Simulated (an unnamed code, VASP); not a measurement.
# Cross-check of B6As between VASP and the unnamed code, part 2 of 2

One calculation is typed for both programs; each brings its own data sets. How far apart do they land? The cell is taken from a series of runs on this material, whose earlier steps may have relaxed, scaled, displaced or heated it; both programs get it as it stands.

VASP 6.6.1 and the unnamed code.

So far: Starting point; VASP: relaxation of cell and atoms, PBEsol.

## Step 3: unnamed code: relaxation of cell and atoms, PBEsol

Level of this step: the unnamed code beside VASP: Kohn-Sham DFT, plane waves, PBEsol (unnamed code).

The unnamed code runs on its default PAW (the set named soft_2) files.

The same cell, functional, mesh and smearing now go to the unnamed code, which takes its cutoff from its data sets.

input.yaml reads:

```yaml
crystal:
  lattice:
    - [3.0684222178, 1.7715543935, 3.9649353976]
    - [-3.0684222178, 1.7715543935, 3.9649353976]
    - [0.0, -3.5431087869, 3.9649353976]
  atoms:
    - { symbol: B, position: [0.01528972, 0.01528972, 0.32487848] }
    - { symbol: B, position: [0.01528972, 0.32487848, 0.01528972] }
    - { symbol: B, position: [0.8218557, 0.27248649, 0.8218557] }
    - { symbol: B, position: [0.8218557, 0.8218557, 0.27248649] }
    - { symbol: B, position: [0.27248649, 0.8218557, 0.8218557] }
    - { symbol: B, position: [0.72751351, 0.1781443, 0.1781443] }
    - { symbol: B, position: [0.1781443, 0.72751351, 0.1781443] }
    - { symbol: B, position: [0.1781443, 0.1781443, 0.72751351] }
    - { symbol: B, position: [0.98471028, 0.67512152, 0.98471028] }
    - { symbol: B, position: [0.98471028, 0.98471028, 0.67512152] }
    - { symbol: B, position: [0.67512152, 0.98471028, 0.98471028] }
    - { symbol: B, position: [0.32487848, 0.01528972, 0.01528972] }
    - { symbol: As, position: [0.60055235, 0.60055235, 0.60055235] }
    - { symbol: As, position: [0.39944765, 0.39944765, 0.39944765] }
kpoints:
  mp_grid: { grid: [6, 6, 6] }
hamiltonian:
  xc: pbesol
scf:
  occupations: { method: gaussian, width: 0.02 }
output:
  forces: true
  stress: true
  eigenvalues: true
relax:
  adjacent_minimum: "off"
  f_tol: 0.005
  max_steps: 60
  cell: { stress_tol: 0.03 }
```

Launch:

```sh
> dft run input.yaml --threads 8 --pin off --max-ram 16384MiB --backend cpu --events-out ev --progress --plain --runs-dir out
```

Numbers of over 12 decimals in the logs are rounded to 6 here.

The log of the run:

```text
Engine: dft, aarch64-unknown-linux-gnu
Pseudopotentials: kind: paw
Pseudopotential: B, paw, valence charge 3, recommended cutoff 420 eV (normal), B.paw
Pseudopotential: As, paw, valence charge 15, recommended cutoff 420 eV (normal), As.paw
Functional definition: PBEsol
  exchange = pbesol_x
  correlation = pbesol_c
Crystal: 14 atoms, lattice volume = 129.317 Å³
Basis set: ecut = 420 eV, 2497 PW (Γ), exchange–correlation on 72×72×72 points (8 copies of the dense FFT grid, shifted against one another)
Bands: 47, of which v1, the nominal top of the filled ones, is band 33 counted from 1 (32 counted from 0)
Symmetry: 12 space group operations
Space group: R-3m (ITA 166), of the structure as read, at distance tolerance 5.1e-5 Å
k-points: 32 of 216
Non-local potential: B, projectors of the file, l = 0: 2, l = 1: 2, l = 2: 1
Non-local potential: As, projectors of the file, l = 0: 2, l = 1: 2, l = 2: 3, l = 3: 1
PAW form: soft (Blöchl's): semilocal exchange-correlation on the pseudo side does not see the compensation charge
PAW frozen core: B, regenerated for the run's functional, and the local potential with it (the file was generated under x = pbe(κ = 0.804, μ = 0.219515), c = pbe(β = 0.066725))
PAW frozen core: As, regenerated for the run's functional, and the local potential with it (the file was generated under x = pbe(κ = 0.804, μ = 0.219515), c = pbe(β = 0.066725))
PAW one-centre angular grid: B, 110 points (default); XC on 64 Gauss nodes
PAW one-centre angular grid: As, 590 points (default); XC on 64 Gauss nodes
Initial density: superposition of atomic densities (neutral atoms: chi_scale 0, normalization atom), corrected by the library's trained network
Initial wavefunctions: pseudopotential atomic-orbital guess
Functional: x = pbesol(κ = 0.804, μ = 0.123457), c = pbesol(β = 0.046)
SCF iter   1: F=—  HF=-11460.468628 eV  |F-HF|=—  |Δ(HF+E_count)|=         —  Δρ=4.95e-3  dr2=4.69e-2  ethr=1.77e-3  ⟨swp⟩=6.2  Hψ=6624  notcnv=0  defer=53
preconditioner: auto → Resta (q_TF=auto, 2.439 Å⁻¹)  ε∞=4.5  [insulator: Δε(μ)=2.699 eV  Ē_g=11.875 eV  σ=0.020 eV  W_gap=1.00  n_scr=32 (ndim 8)  ℏωp=22.1 eV  f_vac=0.000  D(μ)=0.00/eV (n_scr^D=0)  ε∞_Penn≈4.5]
SCF iter   2: F=—  HF=-11460.455453 eV  |F-HF|=—  |Δ(HF+E_count)|=   1.32e-2  Δρ=2.75e-3  dr2=1.26e-2  ethr=7.11e-5  ⟨swp⟩=3.0  Hψ=3000  notcnv=0  defer=239
SCF iter   3: F=—  HF=-11460.451897 eV  |F-HF|=—  |Δ(HF+E_count)|=   3.56e-3  Δρ=5.41e-4  dr2=3.99e-4  ethr=1.91e-5  ⟨swp⟩=2.2  Hψ=2046  notcnv=0  defer=239
SCF iter   4: F=—  HF=-11460.451739 eV  |F-HF|=—  |Δ(HF+E_count)|=   1.58e-4  Δρ=2.14e-4  dr2=6.70e-5  ethr=6.05e-7  ⟨swp⟩=2.0  Hψ=2311  notcnv=0  defer=239
SCF iter   5: F=—  HF=-11460.451719 eV  |F-HF|=—  |Δ(HF+E_count)|=   1.99e-5  Δρ=4.92e-5  dr2=5.86e-6  ethr=1.01e-7  ⟨swp⟩=2.0  Hψ=2321  notcnv=0  defer=239
SCF iter   6: F=—  HF=-11460.451717 eV  |F-HF|=—  |Δ(HF+E_count)|=   1.96e-6  Δρ=1.72e-5  dr2=3.42e-7  ethr=8.89e-9  ⟨swp⟩=2.0  Hψ=2319  notcnv=0  defer=239
SCF iter   7: F=-11460.451717 eV  HF=-11460.451717 eV  |F-HF|=7.11e-9  |Δ(HF+E_count)|=   1.93e-7  Δρ=2.87e-6  dr2=1.88e-8  ethr=1.52e-10  ⟨swp⟩=10.4  Hψ=7241  notcnv=0
SCF 1 converged in 7 iterations: F = -11460.451717 eV  dr2 = 1.88e-8
  greatest PAW one-centre occupation: 0.999 electrons in one spin orbital (limit 2), on the As atom at site 13 (counted from 0), in its partial waves of l = 2
relax step   1: F+E_penalty+E_count = -11460.45171734 eV  Δ(F+E_penalty+E_count) = +0.000e0 eV  max|allowed force component| = 3.761e-2 eV/Å  Δτ_max = 0.0000 Å  P = -1.630 GPa  Ω = 129.317 Å³  (7 SCF iters, dr2 threshold 1.00e-7 eV, accepted)
[...]
relax step   3: F+E_penalty+E_count = -11460.45959482 eV  Δ(F+E_penalty+E_count) = -1.587e-3 eV  max|allowed force component| = 1.325e-2 eV/Å  Δτ_max = 0.0005 Å  P = +0.013 GPa  Ω = 128.165 Å³  energy of the carried Pulay correction = +1.717e-3 eV  (4 SCF iters, dr2 threshold 1.40e-6 eV, accepted)
[...]
relax step   4: F+E_penalty+E_count = -11460.45961532 eV  Δ(F+E_penalty+E_count) = -2.050e-5 eV  max|allowed force component| = 3.303e-3 eV/Å  Δτ_max = 0.0004 Å  P = +0.005 GPa  Ω = 128.175 Å³  energy of the carried Pulay correction = +1.702e-3 eV  (4 SCF iters, dr2 threshold 1.10e-8 eV, accepted)
[...]
relax step   5: F+E_penalty+E_count = -11460.45800147 eV  Δ(F+E_penalty+E_count) = +1.614e-3 eV  max|allowed force component| = 3.287e-3 eV/Å  Δτ_max = 0.0000 Å  P = -0.010 GPa  Ω = 128.175 Å³  stress off target by 1.51e-2 GPa  SCF on the basis re-selected at this cell (its energy is not comparable with the rows above)  (5 SCF iters)
basis re-selected at this cell: Δ(F+E_penalty+E_count) = +1.614e-3 eV, ΔP = -0.015 GPa vs the last step (what re-selecting the basis moved, of the pressure what is left beyond the Pulay correction that the steps carried, after the strain that the cell walked since its last selection, with what the two solves' SCF thresholds leave and, on support functions, any second-order correction that the steps lacked; it is no m [...]
SCF converged after 5 iterations
Free energy (F): -11460.458001 eV
Harris-Foulkes:  -11460.458001 eV  (|F-HF|=0.00e0)
Internal energy: -11460.458001 eV  (E = F + TS)
E sigma→0 (E₀):  -11460.458001 eV
Fermi energy:    9.722698 eV
--- Per-component energies (eV) ---
  E_band       = -382.677298
  E_kinetic    = 805.430036
  E_local      = -4285.782603  (includes V_loc(G=0)·N_el)
  E_nonlocal   = -1198.507135
  E_hartree    = 2246.013003
  E_xc         = -545.619656
  E_vxc        = -621.543695  (∫ρ·V_xc dr)
  E_paw        = -4494.297420  (= ΣΔE_a)
  E_vpaw       = 425.700196  (= ΣTr[D̂ρ^β])
  E_aug_tail   = -0.000021  (compensation charges beyond the density's cutoff)
  E_ewald      = -3989.803594
  E_core_change = 2.109389  (= ΣΔE_core)
  E_smearing   = -0.000000  (= −TS)
  E_closure    = 0.000000  (closes the sum)
  Σ components = -11460.458001   (vs F -11460.458001, Δ=0.00e0)
--- Forces (eV/Å), atoms counted from 1 ---
  atom   1  B      0.00000000     0.00328717    -0.00106819
  atom   2  B      0.00284678    -0.00164359    -0.00106819
  atom   3  B      0.00117568    -0.00067878     0.00093100
  atom   4  B     -0.00000000     0.00135755     0.00093100
  atom   5  B     -0.00117568    -0.00067878     0.00093100
  atom   6  B      0.00117568     0.00067878    -0.00093100
  atom   7  B     -0.00117568     0.00067878    -0.00093100
  atom   8  B      0.00000000    -0.00135755    -0.00093100
  atom   9  B     -0.00284678     0.00164359     0.00106819
  atom  10  B     -0.00000000    -0.00328717     0.00106819
  atom  11  B      0.00284678     0.00164359     0.00106819
  atom  12  B     -0.00284678    -0.00164359    -0.00106819
  atom  13  As     0.00000000    -0.00000000    -0.00138651
  atom  14  As     0.00000000     0.00000000     0.00138651
  max |Σ_I F_I| component: 1.90e-17 eV/Å
--- Stress (GPa, compression-positive) ---
       -0.015118       0.000000       0.000000
        0.000000      -0.015118       0.000000
        0.000000       0.000000       0.000279
  P = ⅓ Tr σ = -0.0100 GPa (-0.100 kbar)
--- Band table (eV; the first three rows and the last of 32) ---
  k-point 0: bands = [... 29 lower, 8.1963, 8.1963, 8.4089, 8.4089, 12.8605, 13.1270, 13.1270, 13.4262, ... 10 higher]
  k-point 1: bands = [... 29 lower, 7.8179, 8.0351, 8.0507, 8.4132, 12.5882, 12.9871, 13.4142, 13.5597, ... 10 higher]
  k-point 2: bands = [... 29 lower, 6.8559, 7.5052, 7.8038, 8.3992, 11.6820, 12.9111, 13.1421, 13.6033, ... 10 higher]
  k-point 31: bands = [... 29 lower, 7.5976, 7.6161, 7.6161, 8.3604, 11.0853, 12.1452, 12.1714, 13.0099, ... 10 higher]
--- Relaxed structure (4 steps of the walk, 4 accepted, 1 SCFs on fresh bases) ---
  F+E_penalty+E_count = -11460.45800147 eV   max|allowed force component| = 3.287e-3 eV/Å   (the final SCF, on the basis selected at the relaxed cell)
  cell:  # Å, volume = 128.1749 Å³
    - [3.061418, 1.767511, 3.947907]
    - [-3.061418, 1.767511, 3.947907]
    - [-9.651048972402595e-19, -3.535021, 3.947907]
  atoms:
    - { symbol: B, position: [0.015662, 0.015662, 0.324688] }
    - { symbol: B, position: [0.015662, 0.324688, 0.015662] }
    - { symbol: B, position: [0.821789, 0.272596, 0.821789] }
    - { symbol: B, position: [0.821789, 0.821789, 0.272596] }
    - { symbol: B, position: [0.272596, 0.821789, 0.821789] }
    - { symbol: B, position: [0.727404, 0.178211, 0.178211] }
    - { symbol: B, position: [0.178211, 0.727404, 0.178211] }
    - { symbol: B, position: [0.178211, 0.178211, 0.727404] }
    - { symbol: B, position: [0.984338, 0.675312, 0.984338] }
    - { symbol: B, position: [0.984338, 0.984338, 0.675312] }
    - { symbol: B, position: [0.675312, 0.984338, 0.984338] }
    - { symbol: B, position: [0.324688, 0.015662, 0.015662] }
    - { symbol: As, position: [0.600801, 0.600801, 0.600801] }
    - { symbol: As, position: [0.399199, 0.399199, 0.399199] }
```

It took 10 s on 8 threads of Arm Neoverse V1, shared host; peak memory 0.71 GiB.

Reading the cycles: dr2 is the Hartree energy of the density residual (eV), the measure of convergence; HF is the Harris–Foulkes estimate of the energy, which meets the free energy F at convergence.

## Step 4: Differences

Known differences besides the potentials themselves: the data sets hold 66 valence electrons in the unnamed code (on its default PAW (the set named soft_2) files) and 46 in VASP; the cutoff is 420 eV in the unnamed code and 500 eV in VASP; the unnamed code makes its cores anew for this functional, VASP keeps those of its PBE data sets; the unnamed code adds a Pulay correction to the stress that steers its cell, VASP none. Total energies have different zeros and are not compared.

Compared:

```
                                         quantity  unnamed   VASP  difference
                                      volume (Å³)  128.17  128.59     -0.32 %
edge a after relaxation, in the typed setting (Å)   5.299   5.304     -0.09 %
```

## Step 5: Summary of results

| Quantity | Value |
| --- | --- |
| difference in volume (relaxation of cell and atoms, PBEsol) | -0.32 % |

**Reading.** The difference in volume is -0.32 % (relaxation of cell and atoms, PBEsol), within the 1.2 % picked in this series as the mark of a large difference, as far as the stopping tolerances let one tell. The data sets hold unlike numbers of valence electrons (66 in the unnamed code and 46 in VASP), so part of the differences may come from the potentials. 1 further pair of this series is not shown here. How closely two codes agree says nothing of how well the functional describes the real material.

[Lines on the potential files, build, host, timing and source positions are cut from VASP's logs without a mark.]

[Logs are printed without paths, hosts, clocks, repeated set-up lines and the standing remarks that a program may print on its own settings, such as how far it seeks lower states.]

[Hosts, paths, dates, database ids (printed as entryN), source tags and the programs' standing remarks are cut or masked in the printed files.]

[VASP runs that did not converge can be left out without a line of their own.]
